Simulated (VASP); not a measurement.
# YHSe (P-6m2) in VASP: further runs

One crystal, YHSe, is run at these levels: r2SCAN; tasks: single point.

All numbers are computed with VASP 6.6.1; they aren't measurements. Logs are shortened: lines on timing, memory, paths and dates and some standing lists are left out, and cuts for length are marked.

## 1. The crystal as given

Symmetry: P-6m2, No. 187, hexagonal system. The conventional cell has a = 3.875 Å, b = 3.875 Å, c = 3.950 Å, α = 90.00°, β = 90.00°, γ = 120.00°. Y (site symmetry -6m2) has 3 H at 2.24 Å as nearest neighbours. H (site symmetry -6m2) is surrounded by 3 Y at 2.24 Å. Se (site symmetry -6m2) is surrounded by 6 H at 2.98 Å and 6 Y at 2.98 Å.

The cell comes from a database or a generator and needn't be the stable form of this composition.

## 2. Single point, r2SCAN

POSCAR

```
YHSe
1.0
    3.8747735455      0.0000000000      0.0000000000
   -1.9373872772      3.3556525057      0.0000000000
    0.0000000000      0.0000000000      3.9500500155
Y H Se
1 1 1
Direct
    0.0000000000      0.0000000000      0.0000000000
    0.3333333333      0.6666666667      0.0000000000
    0.6666666667      0.3333333333      0.5000000000
```

INCAR.step1

```
  PREC = Accurate
  ENCUT = 520
  ISMEAR = 0
  SIGMA = 0.01
  LREAL = False
  LASPH = True
  NELM = 80
  NBANDS = 16
  GGA = PE
  ALGO = Normal
  EDIFF = 1E-4
  LWAVE = True
  LCHARG = False
```

INCAR.step2

```
  PREC = Accurate
  ENCUT = 520
  EDIFF = 1E-6
  ISMEAR = 0
  SIGMA = 0.01
  LREAL = False
  LASPH = True
  NELM = 80
  ALGO = Normal
  ISIF = 2
  LWAVE = False
  LCHARG = True
  METAGGA = R2SCAN
  LMIXTAU = True
  LELF = True
  LVHAR = True
  NBANDS = 16
  ISTART = 1
```

KPOINTS

```
Automatic mesh
0
Gamma
  6 6 5
```

Potentials or basis: VASP PAW PBE potentials, release 64 (Y_sv, H, Se).

Run with:

```console
$ cat potpaw_PBE.64/Y_sv/POTCAR potpaw_PBE.64/H/POTCAR potpaw_PBE.64/Se/POTCAR > POTCAR
$ cp INCAR.step1 INCAR
$ mpirun -np 1 vasp_std > vasp.out
$ cp INCAR.step2 INCAR
$ mpirun -np 1 vasp_std > vasp.out
```

OUTCAR:

```text
PREC = Accurate
   ENCUT = 520
   EDIFF = 1E-6
   ISMEAR = 0
   LREAL = False
   LASPH = True
   NELM = 80
   ISIF = 2
   METAGGA = R2SCAN
   ISTART = 1

 ion  position               nearest neighbor table
   1  0.000  0.000  0.000-   2 2.24   2 2.24   2 2.24   3 2.98   3 2.98   3 2.98   3 2.98   3 2.98
                             3 2.98
   2  0.333  0.667  0.000-   1 2.24   1 2.24   1 2.24
   3  0.667  0.333  0.500-   1 2.98   1 2.98   1 2.98   1 2.98   1 2.98   1 2.98

  LATTYP: Found a hexagonal cell.
 ALAT       =     3.8747735455
 C/A-ratio  =     1.0194273211

  Lattice vectors:

 A1 = (   3.8747735455,   0.0000000000,   0.0000000000)
 A2 = (  -1.9373872772,   3.3556525057,   0.0000000000)
 A3 = (   0.0000000000,   0.0000000000,   3.9500500155)

Analysis of symmetry for initial positions (statically):
=====================================================================
 Subroutine PRICEL returns:
 Original cell was already a primitive cell.

 Routine SETGRP: Setting up the symmetry group for a
 hexagonal supercell.

 Subroutine GETGRP returns: Found 12 space group operations
 (whereof 12 operations were pure point group operations)
 out of a pool of 24 trial point group operations.

The static configuration has the point symmetry D_3h.

Analysis of symmetry for dynamics (positions and initial velocities):
=====================================================================
 Subroutine PRICEL returns:
 Original cell was already a primitive cell.

 Routine SETGRP: Setting up the symmetry group for a
 hexagonal supercell.

 Subroutine GETGRP returns: Found 12 space group operations
 (whereof 12 operations were pure point group operations)
 out of a pool of 24 trial point group operations.

The dynamic configuration has the point symmetry D_3h.

 Subroutine INISYM returns: Found 12 space group operations
 (whereof 12 operations are pure point group operations),
 and found     1 'primitive' translations

----------------------------------------------------------------------------------------

                                     Primitive cell

  volume of cell :      51.3601

  direct lattice vectors                    reciprocal lattice vectors
     3.874773546  0.000000000  0.000000000     0.258079598  0.149002356  0.000000000
    -1.937387277  3.355652506  0.000000000     0.000000000  0.298004635  0.000000000
     0.000000000  0.000000000  3.950050016     0.000000000  0.000000000  0.253161351

  length of vectors
     3.874773546  3.874773955  3.950050016     0.298004666  0.298004635  0.253161351

  position of ions in fractional coordinates (direct lattice)
     0.000000000  0.000000000  0.000000000
     0.333333333  0.666666667  0.000000000
     0.666666667  0.333333333  0.500000000

  ion indices of the primitive-cell ions
   primitive index   ion index
                 1           1
                 2           2
                 3           3

----------------------------------------------------------------------------------------

 KPOINTS: Automatic mesh

Automatic generation of k-mesh.
 Grid dimensions read from file:
 generate k-points for:    6    6    5

 Generating k-lattice:

  Cartesian coordinates                     Fractional coordinates (reciprocal lattice)
     0.043013266  0.024833726  0.000000000     0.166666667  0.000000000  0.000000000
     0.000000000  0.049667439  0.000000000     0.000000000  0.166666667  0.000000000
     0.000000000  0.000000000  0.050632270     0.000000000  0.000000000  0.200000000

  Length of vectors
     0.049667444  0.049667439  0.050632270

  Shift w.r.t. Gamma in fractional coordinates (k-lattice)
     0.000000000  0.000000000  0.000000000

 Subroutine IBZKPT returns following result:
 ===========================================

 Found     21 irreducible k-points:

 Following reciprocal coordinates:
            Coordinates               Weight
  0.000000  0.000000  0.000000      1.000000
  0.166667 -0.000000  0.000000      6.000000
  0.333333  0.000000  0.000000      6.000000
  0.500000 -0.000000  0.000000      3.000000
  0.166667  0.166667  0.000000      6.000000
  0.333333  0.166667  0.000000     12.000000
[... 13 lines left out ...]
  0.333333  0.166667  0.400000     24.000000
  0.333333  0.333333  0.400000      4.000000
   k-points           NKPTS =     21   k-points in BZ     NKDIM =     21   number of bands    NBANDS=     16
   number of dos      NEDOS =    301   number of ions     NIONS =      3
   total plane-waves  NPLWV =  27000
   dimension x,y,z NGX =    30 NGY =   30 NGZ =   30
   dimension x,y,z NGXF=    60 NGYF=   60 NGZF=   60
   ions per type =               1   1   1
   NGX,Y,Z   is equivalent  to a cutoff of  12.87, 12.87, 12.63 a.u.
   NGXF,Y,Z  is equivalent  to a cutoff of  25.74, 25.74, 25.25 a.u.
 SYSTEM =  unknown system
   PREC   = accura    normal or accurate (medium, high low for compatibility)
   ISTART =      1    job   : 0-new  1-cont  2-samecut
   ICHARG =      0    charge: 1-file 2-atom 10-const
   ISPIN  =      1    spin polarized calculation?
   LNONCOLLINEAR =      F non collinear calculations
   LSORBIT =      F    spin-orbit coupling
   LASPH  =      T    aspherical Exc in radial PAW
   ENCUT  =  520.0 eV  38.22 Ry    6.18 a.u.   7.20  7.20  7.34*2*pi/ulx,y,z
   NELM   =     80;   NELMIN=  2; NELMDL=  0     # of ELM steps
   EDIFF  = 0.1E-05   stopping-criterion for ELM
   LREAL  =      F    real-space projection
   EDIFFG = 0.1E-04   stopping-criterion for IOM
   NSW    =      0    number of steps for IOM
   IBRION =     -1    ionic relax: 0-MD 1-quasi-New 2-CG
   NFREE  =      0    steps in history (QN), initial steepest desc. (CG)
   ISIF   =      2    stress and relaxation
   ISYM   =      2    0-nonsym 1-usesym 2-fastsym
   POTIM  = 0.5000    time-step for ionic-motion
   TEBEG  =    0.0;   TEEND  =   0.0 temperature during run
   PSTRESS=    0.0 pullay stress
   NELECT =      18.0000    total number of electrons
   NUPDOWN=      -1.0000    fix difference up-down
   EMIN   =  10.00;   EMAX   =-10.00  energy-range for DOS
   EFERMI =   0.00;   METHOD = LEGACY
   ISMEAR =     0;   SIGMA  =   0.01  broadening in eV -4-tet -1-fermi 0-gaus
   EFERMI_NEDOS =   21; number of points for ismear=-14 and -15
   IALGO  =     38    algorithm
   IMIX   =      4    mixing-type and parameters
     AMIX     =   0.40;   BMIX     =  1.00
     AMIX_MAG =   1.60;   BMIX_MAG =  1.00
  volume/ion in A,a.u.               =      17.12       115.53
  Fermi-wavevector in a.u.,A,eV,Ry     =   1.154225  2.181168 18.126153  1.332235
  Thomas-Fermi vector in A             =   2.290863
   LORBIT       =      0    0 simple, 1 ext, 2 COOP (PROOUT), +10 PAW based schemes
   METAGGA = R2SCAN    functional components
   LHFCALC =     F    Hartree Fock is set to
   AEXX    =    0.0000 exact exchange contribution
   IVDW    =     0    specifies the selected vdW correction
   LEPSILON=     F    determine dielectric tensor
   LRPA    =     F    only Hartree local field effects (RPA)
 non-spin polarized calculation
 Gauss-broadening in eV      SIGMA  =   0.01
  energy-cutoff  :      520.00
  volume of cell :       51.36
 maximum number of plane-waves:      1395
 NGX is ok and might be reduce to    30
   NGX = 15   NGY = 15   NGZ = 15

 number of electron      17.9999999 magnetization

 Free energy of the ion-electron system (eV)
  ---------------------------------------------------
  ext. energy  EPLUGINS =         0.00000000
  ---------------------------------------------------
  free energy    TOTEN  =       -43.04743636 eV

  energy without entropy =      -43.04743636  energy(sigma->0) =      -43.04743636

 E-fermi :   3.4326     XC(G=0): -10.6118

 val. band max:        3.3668453735   @ k =   0.0000   0.0000   0.4000
 cond. band min:       5.5179728154   @ k =   0.0000   0.0000   0.0000
 fundamental gap:      2.1511274418
 Fermi energy:         3.4325742963

 k-point     1 :       0.0000    0.0000    0.0000
  band No.  band energies     occupation
      1     -40.0922      2.00000
      2     -19.4021      2.00000
      3     -19.3005      2.00000
      4     -19.3005      2.00000
      5      -9.9137      2.00000
      6       0.0002      2.00000
[... 8 lines left out ...]
     15      11.1729      0.00000
     16      13.1276      0.00000

 k-point     2 :       0.1667   -0.0000    0.0000
  band No.  band energies     occupation
      1     -40.0874      2.00000
      2     -19.3925      2.00000
      3     -19.3755      2.00000
      4     -19.3148      2.00000
      5      -9.7051      2.00000
      6      -0.3753      2.00000
[... 8 lines left out ...]
     15      11.7908      0.00000
     16      13.4612      0.00000

 k-point     3 :       0.3333    0.0000    0.0000
  band No.  band energies     occupation
      1     -40.0776      2.00000
      2     -19.5203      2.00000
      3     -19.3732      2.00000
      4     -19.3432      2.00000
      5      -9.2640      2.00000
      6      -1.2578      2.00000
[... 8 lines left out ...]
     15      11.5843      0.00000
     16      13.6134      0.00000

 k-point     4 :       0.5000   -0.0000    0.0000
  band No.  band energies     occupation
      1     -40.0727      2.00000
      2     -19.5903      2.00000
      3     -19.3635      2.00000
      4     -19.3574      2.00000
      5      -9.0277      2.00000
      6      -1.6726      2.00000
[... 8 lines left out ...]
     15      10.3138      0.00000
     16      14.5361      0.00000
[... 267 lines left out ...]
 k-point    19 :       0.1667    0.1667    0.4000
  band No.  band energies     occupation
      1     -40.0737      2.00000
      2     -19.5194      2.00000
      3     -19.4400      2.00000
      4     -19.3345      2.00000
      5      -9.0793      2.00000
      6      -1.3208      2.00000
[... 8 lines left out ...]
     15      11.5400      0.00000
     16      12.5901      0.00000

 k-point    20 :       0.3333    0.1667    0.4000
  band No.  band energies     occupation
      1     -40.0666      2.00000
      2     -19.5154      2.00000
      3     -19.4879      2.00000
      4     -19.3769      2.00000
      5      -8.9853      2.00000
      6      -0.5012      2.00000
[... 8 lines left out ...]
     15      10.7889      0.00000
     16      12.1040      0.00000

 k-point    21 :       0.3333    0.3333    0.4000
  band No.  band energies     occupation
      1     -40.0642      2.00000
      2     -19.4782      2.00000
      3     -19.4735      2.00000
      4     -19.4582      2.00000
      5      -8.9500      2.00000
      6      -0.3952      2.00000
[... 8 lines left out ...]
     15      10.8460      0.00000
     16      12.6840      0.00000

------------------------ aborting loop because EDIFF is reached ----------------------------------------

  FORCE on cell =-STRESS in cart. coord.  units (eV):
  Direction    XX          YY          ZZ          XY          YZ          ZX
  --------------------------------------------------------------------------------------
  -------------------------------------------------------------------------------------
  Total       -0.7385105     -0.7385106     -0.6549723      0.0000001     -0.0000000      0.0000000
  in kB      -23.0378196    -23.0378221    -20.4318449      0.0000035     -0.0000000      0.0000000
  external PRESSURE =     -22.1691622 kB  Pullay stress =       0.0000000 kB

 VOLUME and BASIS-vectors are now :
 -----------------------------------------------------------------------------
  energy-cutoff  :      520.00
  volume of cell :       51.36
      direct lattice vectors                 reciprocal lattice vectors
     3.874773546  0.000000000  0.000000000     0.258079598  0.149002356  0.000000000
    -1.937387277  3.355652506  0.000000000     0.000000000  0.298004635  0.000000000
     0.000000000  0.000000000  3.950050016     0.000000000  0.000000000  0.253161351

 POSITION                                       TOTAL-FORCE (eV/Angst)
 -----------------------------------------------------------------------------------
      0.00000      0.00000      0.00000         0.000000     -0.000000      0.000000
     -0.00000      2.23710      0.00000        -0.000000      0.000000      0.000000
      1.93739      1.11855      1.97503         0.000000     -0.000000      0.000000
 -----------------------------------------------------------------------------------
    total drift:                               -0.000003     -0.000001      0.000000

  FREE ENERGIE OF THE ION-ELECTRON SYSTEM (eV)
  ---------------------------------------------------
  free  energy   TOTEN  =       -43.0474363635 eV

  energy  without entropy=      -43.0474363635  energy(sigma->0) =      -43.04743636
```

It took 66 s on 1 thread of Intel Xeon Platinum 8375C at 2.90GHz (Ice Lake), shared host; peak memory 0.19 GiB.

What came out:

```
Free energy            : -43.0474 eV
Pressure               : -2.2 GPa
Band gap on the k mesh : 2.15 eV, indirect (least direct gap 2.50 eV)
```

Levels at points of the mesh, in eV from the valence-band top:
```
           k point  band 7  band 8  band 9  band 10  band 11  band 12
(0.00, 0.00, 0.00)   -1.51   -1.27   -1.27     2.15     4.36     4.36
(0.50, 0.00, 0.00)   -2.13   -1.86   -1.25     3.31     3.96     4.97
```

Caveat: the PAW data sets were made with another functional, which shifts forces and pressure a little; an odd mesh through Γ misses points on the zone boundary, where band edges often lie.

(Part 1 of 2 ends here.)
